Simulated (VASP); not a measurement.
# YS (I4/mmm) in VASP: notebook, part 2 of 2

VASP 6.6.1. Earlier steps stand in the parts before.

### 3 Single point, r2SCAN (strain -0.015 along x and y, +0.000 along z)

Contents of POSCAR:

```
YS
1.0
    0.0000000000      2.7024952500      2.7436500000
    2.7024952500      0.0000000000      2.7436500000
    2.7024952500      2.7024952500      0.0000000000
Y S
1 1
Direct
    0.5000000000      0.5000000000      0.5000000000
    0.0000000000      0.0000000000      0.0000000000
```

Contents of INCAR.step1:

```
ALGO = Normal ; EDIFF = 1E-4
ENCUT = 520 ; GGA = PE
ISMEAR = 0 ; LASPH = True
LCHARG = False ; LREAL = False
LWAVE = True ; NBANDS = 16
NELM = 100 ; PREC = Accurate
SIGMA = 0.15
```

Contents of INCAR.step2:

```
ALGO = Normal ; EDIFF = 1E-7
ENCUT = 520 ; ISIF = 2
ISMEAR = 0 ; ISTART = 1
LASPH = True ; LCHARG = False
LMIXTAU = True ; LREAL = False
LWAVE = False ; METAGGA = R2SCAN
NBANDS = 16 ; NELM = 100
PREC = Accurate ; SIGMA = 0.15
```

Contents of KPOINTS:

```
k-points
0
Gamma
  16 16 16
```

Potentials or basis: VASP PAW PBE potentials, release 64 (Y_sv, S).

Command:

```sh
$ cat potpaw_PBE.64/Y_sv/POTCAR potpaw_PBE.64/S/POTCAR > POTCAR
$ cp INCAR.step1 INCAR
$ mpirun -np 1 vasp_std > vasp.out
$ cp INCAR.step2 INCAR
$ mpirun -np 1 vasp_std > vasp.out
```

OUTCAR:

```text
EDIFF = 1E-7
   ENCUT = 520
   ISIF = 2
   ISMEAR = 0
   ISTART = 1
   LASPH = True
   LREAL = False
   METAGGA = R2SCAN
   NELM = 100
   PREC = Accurate

 ion  position               nearest neighbor table
   1  0.500  0.500  0.500-   2 2.70   2 2.70   2 2.70   2 2.70   2 2.74   2 2.74
   2  0.000  0.000  0.000-   1 2.70   1 2.70   1 2.70   1 2.70   1 2.74   1 2.74

  LATTYP: Found a body centered tetragonal cell.
 ALAT       =     3.8219054348
 C/A-ratio  =     1.4357498095

  Lattice vectors:

 A1 = (  -2.7024952500,   0.0000000000,   2.7436500000)
 A2 = (   2.7024952500,   0.0000000000,   2.7436500000)
 A3 = (   0.0000000000,   2.7024952500,  -2.7436500000)

Analysis of symmetry for initial positions (statically):
=====================================================================
 Subroutine PRICEL returns:
 Original cell was already a primitive cell.

 Routine SETGRP: Setting up the symmetry group for a
 body centered tetragonal supercell.

 Subroutine GETGRP returns: Found 16 space group operations
 (whereof 16 operations were pure point group operations)
 out of a pool of 16 trial point group operations.

The static configuration has the point symmetry D_4h.

Analysis of symmetry for dynamics (positions and initial velocities):
=====================================================================
 Subroutine PRICEL returns:
 Original cell was already a primitive cell.

 Routine SETGRP: Setting up the symmetry group for a
 body centered tetragonal supercell.

 Subroutine GETGRP returns: Found 16 space group operations
 (whereof 16 operations were pure point group operations)
 out of a pool of 16 trial point group operations.

The dynamic configuration has the point symmetry D_4h.

 Subroutine INISYM returns: Found 16 space group operations
 (whereof 16 operations are pure point group operations),
 and found     1 'primitive' translations

----------------------------------------------------------------------------------------

                                     Primitive cell

  volume of cell :      40.0764

  direct lattice vectors                    reciprocal lattice vectors
     0.000000000  2.702495250  2.743650000    -0.185014201  0.185014201  0.182238988
     2.702495250  0.000000000  2.743650000     0.185014201 -0.185014201  0.182238988
     2.702495250  2.702495250  0.000000000     0.185014201  0.185014201 -0.182238988

  length of vectors
     3.851116189  3.851116189  3.821905435     0.318859778  0.318859778  0.318859778

  position of ions in fractional coordinates (direct lattice)
     0.500000000  0.500000000  0.500000000
     0.000000000  0.000000000  0.000000000

  ion indices of the primitive-cell ions
   primitive index   ion index
                 1           1
                 2           2

----------------------------------------------------------------------------------------

 KPOINTS: k-points

Automatic generation of k-mesh.
 Grid dimensions read from file:
 generate k-points for:   16   16   16

 Generating k-lattice:

  Cartesian coordinates                     Fractional coordinates (reciprocal lattice)
    -0.011563388  0.011563388  0.011389937     0.062500000  0.000000000  0.000000000
     0.011563388 -0.011563388  0.011389937     0.000000000  0.062500000  0.000000000
     0.011563388  0.011563388 -0.011389937    -0.000000000 -0.000000000  0.062500000

  Length of vectors
     0.019928736  0.019928736  0.019928736

  Shift w.r.t. Gamma in fractional coordinates (k-lattice)
     0.000000000  0.000000000  0.000000000

 Subroutine IBZKPT returns following result:
 ===========================================

 Found    349 irreducible k-points:

 Following reciprocal coordinates:
            Coordinates               Weight
  0.000000  0.000000  0.000000      1.000000
  0.062500  0.000000  0.000000      8.000000
  0.125000  0.000000  0.000000      8.000000
  0.187500 -0.000000  0.000000      8.000000
  0.250000  0.000000  0.000000      8.000000
  0.312500  0.000000  0.000000      8.000000
[... 16 lines left out ...]
 -0.125000  0.062500  0.000000      8.000000
 -0.062500  0.062500  0.000000      4.000000
 [... further k-points ...]
   k-points           NKPTS =    349   k-points in BZ     NKDIM =    349   number of bands    NBANDS=     16
   number of dos      NEDOS =    301   number of ions     NIONS =      2
   total plane-waves  NPLWV =  25200
   dimension x,y,z NGX =    30 NGY =   30 NGZ =   28
   dimension x,y,z NGXF=    60 NGYF=   60 NGZF=   56
   ions per type =               1   1
   NGX,Y,Z   is equivalent  to a cutoff of  12.95, 12.95, 12.18 a.u.
   NGXF,Y,Z  is equivalent  to a cutoff of  25.90, 25.90, 24.36 a.u.
 SYSTEM =  unknown system
   PREC   = accura    normal or accurate (medium, high low for compatibility)
   ISTART =      1    job   : 0-new  1-cont  2-samecut
   ICHARG =      0    charge: 1-file 2-atom 10-const
   ISPIN  =      1    spin polarized calculation?
   LNONCOLLINEAR =      F non collinear calculations
   LSORBIT =      F    spin-orbit coupling
   LASPH  =      T    aspherical Exc in radial PAW
   ENCUT  =  520.0 eV  38.22 Ry    6.18 a.u.   7.16  7.16  7.11*2*pi/ulx,y,z
   NELM   =    100;   NELMIN=  2; NELMDL=  0     # of ELM steps
   EDIFF  = 0.1E-06   stopping-criterion for ELM
   LREAL  =      F    real-space projection
   EDIFFG = 0.1E-05   stopping-criterion for IOM
   NSW    =      0    number of steps for IOM
   IBRION =     -1    ionic relax: 0-MD 1-quasi-New 2-CG
   NFREE  =      0    steps in history (QN), initial steepest desc. (CG)
   ISIF   =      2    stress and relaxation
   ISYM   =      2    0-nonsym 1-usesym 2-fastsym
   POTIM  = 0.5000    time-step for ionic-motion
   TEBEG  =    0.0;   TEEND  =   0.0 temperature during run
   PSTRESS=    0.0 pullay stress
   NELECT =      17.0000    total number of electrons
   NUPDOWN=      -1.0000    fix difference up-down
   EMIN   =  10.00;   EMAX   =-10.00  energy-range for DOS
   EFERMI =   0.00;   METHOD = LEGACY
   ISMEAR =     0;   SIGMA  =   0.15  broadening in eV -4-tet -1-fermi 0-gaus
   EFERMI_NEDOS =   21; number of points for ismear=-14 and -15
   IALGO  =     38    algorithm
   IMIX   =      4    mixing-type and parameters
     AMIX     =   0.40;   BMIX     =  1.00
     AMIX_MAG =   1.60;   BMIX_MAG =  1.00
  volume/ion in A,a.u.               =      20.04       135.22
  Fermi-wavevector in a.u.,A,eV,Ry     =   1.230066  2.324487 20.586450  1.513061
  Thomas-Fermi vector in A             =   2.364929
   LORBIT       =      0    0 simple, 1 ext, 2 COOP (PROOUT), +10 PAW based schemes
   METAGGA = R2SCAN    functional components
   LHFCALC =     F    Hartree Fock is set to
   AEXX    =    0.0000 exact exchange contribution
   IVDW    =     0    specifies the selected vdW correction
   LEPSILON=     F    determine dielectric tensor
   LRPA    =     F    only Hartree local field effects (RPA)
 non-spin polarized calculation
 Gauss-broadening in eV      SIGMA  =   0.15
  energy-cutoff  :      520.00
  volume of cell :       40.08
 maximum number of plane-waves:      1098
 NGX is ok and might be reduce to    30
   NGX = 15   NGY = 15   NGZ = 15

 number of electron      16.9999999 magnetization

 Free energy of the ion-electron system (eV)
  ---------------------------------------------------
  ext. energy  EPLUGINS =         0.00000000
  ---------------------------------------------------
  free energy    TOTEN  =       -32.80070653 eV

  energy without entropy =      -32.79199698  energy(sigma->0) =      -32.79635176

 E-fermi :   7.3677     XC(G=0): -11.2175

 val. band max:        7.3673645491   @ k =  -0.2500   0.1875   0.1250
 cond. band min:       7.3722958851   @ k =  -0.4375   0.3125   0.1250
 fundamental gap:      0.0049313360
 Fermi energy:         7.3676766617

 k-point     1 :       0.0000    0.0000    0.0000
  band No.  band energies     occupation
      1     -37.6331      2.00000
      2     -16.9162      2.00000
      3     -16.9162      2.00000
      4     -16.9151      2.00000
      5      -8.8333      2.00000
      6       3.4070      2.00000
[... 8 lines left out ...]
     15      14.5953      0.00000
     16      20.3153      0.00000
[... 419 lines left out ...]
 k-point    24 :      -0.0625    0.0625    0.0000
  band No.  band energies     occupation
      1     -37.6294      2.00000
      2     -16.9704      2.00000
      3     -16.9258      2.00000
      4     -16.9156      2.00000
      5      -8.6983      2.00000
      6       2.8388      2.00000
[... 8 lines left out ...]
     15      15.1096      0.00000
     16      19.4912      0.00000

 [... further k-points ...]
[... 5 lines left out ...]
  --------------------------------------------------------------------------------------
  -------------------------------------------------------------------------------------
  Total        1.7531917      1.7531917      0.7540082      0.0000000      0.0000000      0.0000000
  in kB       70.0892489     70.0892489     30.1438063      0.0000000      0.0000000      0.0000000
  external PRESSURE =      56.7741014 kB  Pullay stress =       0.0000000 kB

 VOLUME and BASIS-vectors are now :
 -----------------------------------------------------------------------------
  energy-cutoff  :      520.00
  volume of cell :       40.08
      direct lattice vectors                 reciprocal lattice vectors
     0.000000000  2.702495250  2.743650000    -0.185014201  0.185014201  0.182238988
     2.702495250  0.000000000  2.743650000     0.185014201 -0.185014201  0.182238988
     2.702495250  2.702495250  0.000000000     0.185014201  0.185014201 -0.182238988

 POSITION                                       TOTAL-FORCE (eV/Angst)
 -----------------------------------------------------------------------------------
      2.70250      2.70250      2.74365        -0.000000     -0.000000      0.000000
      0.00000      0.00000      0.00000         0.000000      0.000000     -0.000000
 -----------------------------------------------------------------------------------
    total drift:                                0.000000     -0.000000      0.000000

  FREE ENERGIE OF THE ION-ELECTRON SYSTEM (eV)
  ---------------------------------------------------
  free  energy   TOTEN  =       -32.8007065306 eV

  energy  without entropy=      -32.7919969848  energy(sigma->0) =      -32.79635176
```

Run time: 8.8 min. Hardware: 1 thread of Intel Xeon 6975P-C (Granite Rapids), shared host; peak memory 0.37 GiB.

Results:

```
Free energy            : -32.8007 eV
Pressure               : 5.7 GPa
Band gap on the k mesh : zero (an odd number of electrons rules out a gap without spin polarisation)
```

Stress tensor (GPa, compression positive):
```
7.01 0.00 0.00
0.00 7.01 0.00
0.00 0.00 3.01
```

Caveat: the cell differs from its parent crystal (strain -0.015 along x and y, +0.000 along z); the cell stands under pressure; the PAW data sets were made with another functional, which shifts forces and pressure a little; an odd number of electrons without spin polarisation forces a metal; a magnetic or distorted state may lie lower.

### 4 Single point, r2SCAN (strain -0.015 along x and y, +0.015 along z)

Contents of POSCAR:

```
YS
1.0
    0.0000000000      2.7024952500      2.7848047500
    2.7024952500      0.0000000000      2.7848047500
    2.7024952500      2.7024952500      0.0000000000
Y S
1 1
Direct
    0.5000000000      0.5000000000      0.5000000000
    0.0000000000      0.0000000000      0.0000000000
```

Contents of INCAR.step1:

```
  ALGO = Normal
  EDIFF = 1E-4
  ENCUT = 520
  GGA = PE
  ISMEAR = 0
  LASPH = T
  LCHARG = F
  LREAL = F
  LWAVE = T
  NBANDS = 16
  NELM = 60
  PREC = Accurate
  SIGMA = 0.15
```

Contents of INCAR.step2:

```
  ALGO = Normal
  EDIFF = 1E-7
  ENCUT = 520
  ISIF = 2
  ISMEAR = 0
  ISTART = 1
  LASPH = T
  LCHARG = F
  LMIXTAU = T
  LREAL = F
  LWAVE = F
  METAGGA = R2SCAN
  NBANDS = 16
  NELM = 60
  PREC = Accurate
  SIGMA = 0.15
```

KPOINTS is that of step 3.

Command:

```sh
$ cat potpaw_PBE.64/Y_sv/POTCAR potpaw_PBE.64/S/POTCAR > POTCAR
$ cp INCAR.step1 INCAR
$ mpirun -np 1 vasp_std > vasp.out
$ cp INCAR.step2 INCAR
$ mpirun -np 1 vasp_std > vasp.out
```

It took 8 min on 1 thread of Intel Xeon 6975P-C (Granite Rapids), shared host; peak memory 0.38 GiB.

The run converged. Its results:

```
Free energy            : -32.8049 eV
Pressure               : 4.1 GPa
Band gap on the k mesh : zero (an odd number of electrons rules out a gap without spin polarisation)
```

Stress tensor (GPa, compression positive):
```
 6.50  0.00  0.00
 0.00  6.50  0.00
 0.00  0.00 -0.76
```

Levels at points of the mesh, in eV from the Fermi level:
| k point | band 7 | band 8 | band 9 | band 10 | band 11 | band 12 |
| --- | --- | --- | --- | --- | --- | --- |
| (0.00, 0.00, 0.00) | -3.91 | -3.91 | -0.42 | -0.11 | -0.11 | 0.52 |
| (0.50, 0.00, 0.00) | -5.84 | -5.83 | 2.15 | 2.88 | 2.90 | 3.03 |
| (0.50, 0.50, 0.00) | -4.58 | -4.58 | -2.47 | 1.89 | 3.70 | 4.00 |
| (0.50, 0.00, 0.50) | -4.72 | -4.68 | -2.46 | 2.00 | 3.64 | 3.83 |

Caveat: the cell differs from its parent crystal (strain -0.015 along x and y, +0.015 along z); the stress differs along the axes, from -1 to 7 GPa; the PAW data sets were made with another functional, which shifts forces and pressure a little; an odd number of electrons without spin polarisation forces a metal; a magnetic or distorted state may lie lower.

### 5 Summary

```tsv
cell	gap on the mesh (eV)	pressure (GPa)
a = 3.822, b = 3.822, c = 3.880 Å, angles 59.5, 59.5, 61.0°, 2 atoms	none	5.9
a = 3.851, b = 3.851, c = 3.822 Å, angles 60.3, 60.3, 59.5°, 2 atoms	none	5.7
a = 3.881, b = 3.881, c = 3.822 Å, angles 60.5, 60.5, 59.0°, 2 atoms	none	4.1
```

Alike in all rows: task single point; level r2SCAN; potentials or basis VASP PAW PBE potentials, release 64 (Y_sv, S); no spin polarisation; k mesh 16 × 16 × 16; cutoff (eV) 520; smearing gaussian 0.15 eV.

Caveats: the PAW data sets were made with another functional, which shifts forces and pressure a little; an odd number of electrons without spin polarisation forces a metal; a magnetic or distorted state may lie lower; the stress differs along the axes, from 3 to 12 GPa (at least some runs); the cell stands under pressure (at least some runs); the stress differs along the axes, from -1 to 7 GPa (at least some runs).

Total energies depend on the potentials used, so only differences within one code and one set of settings carry meaning.
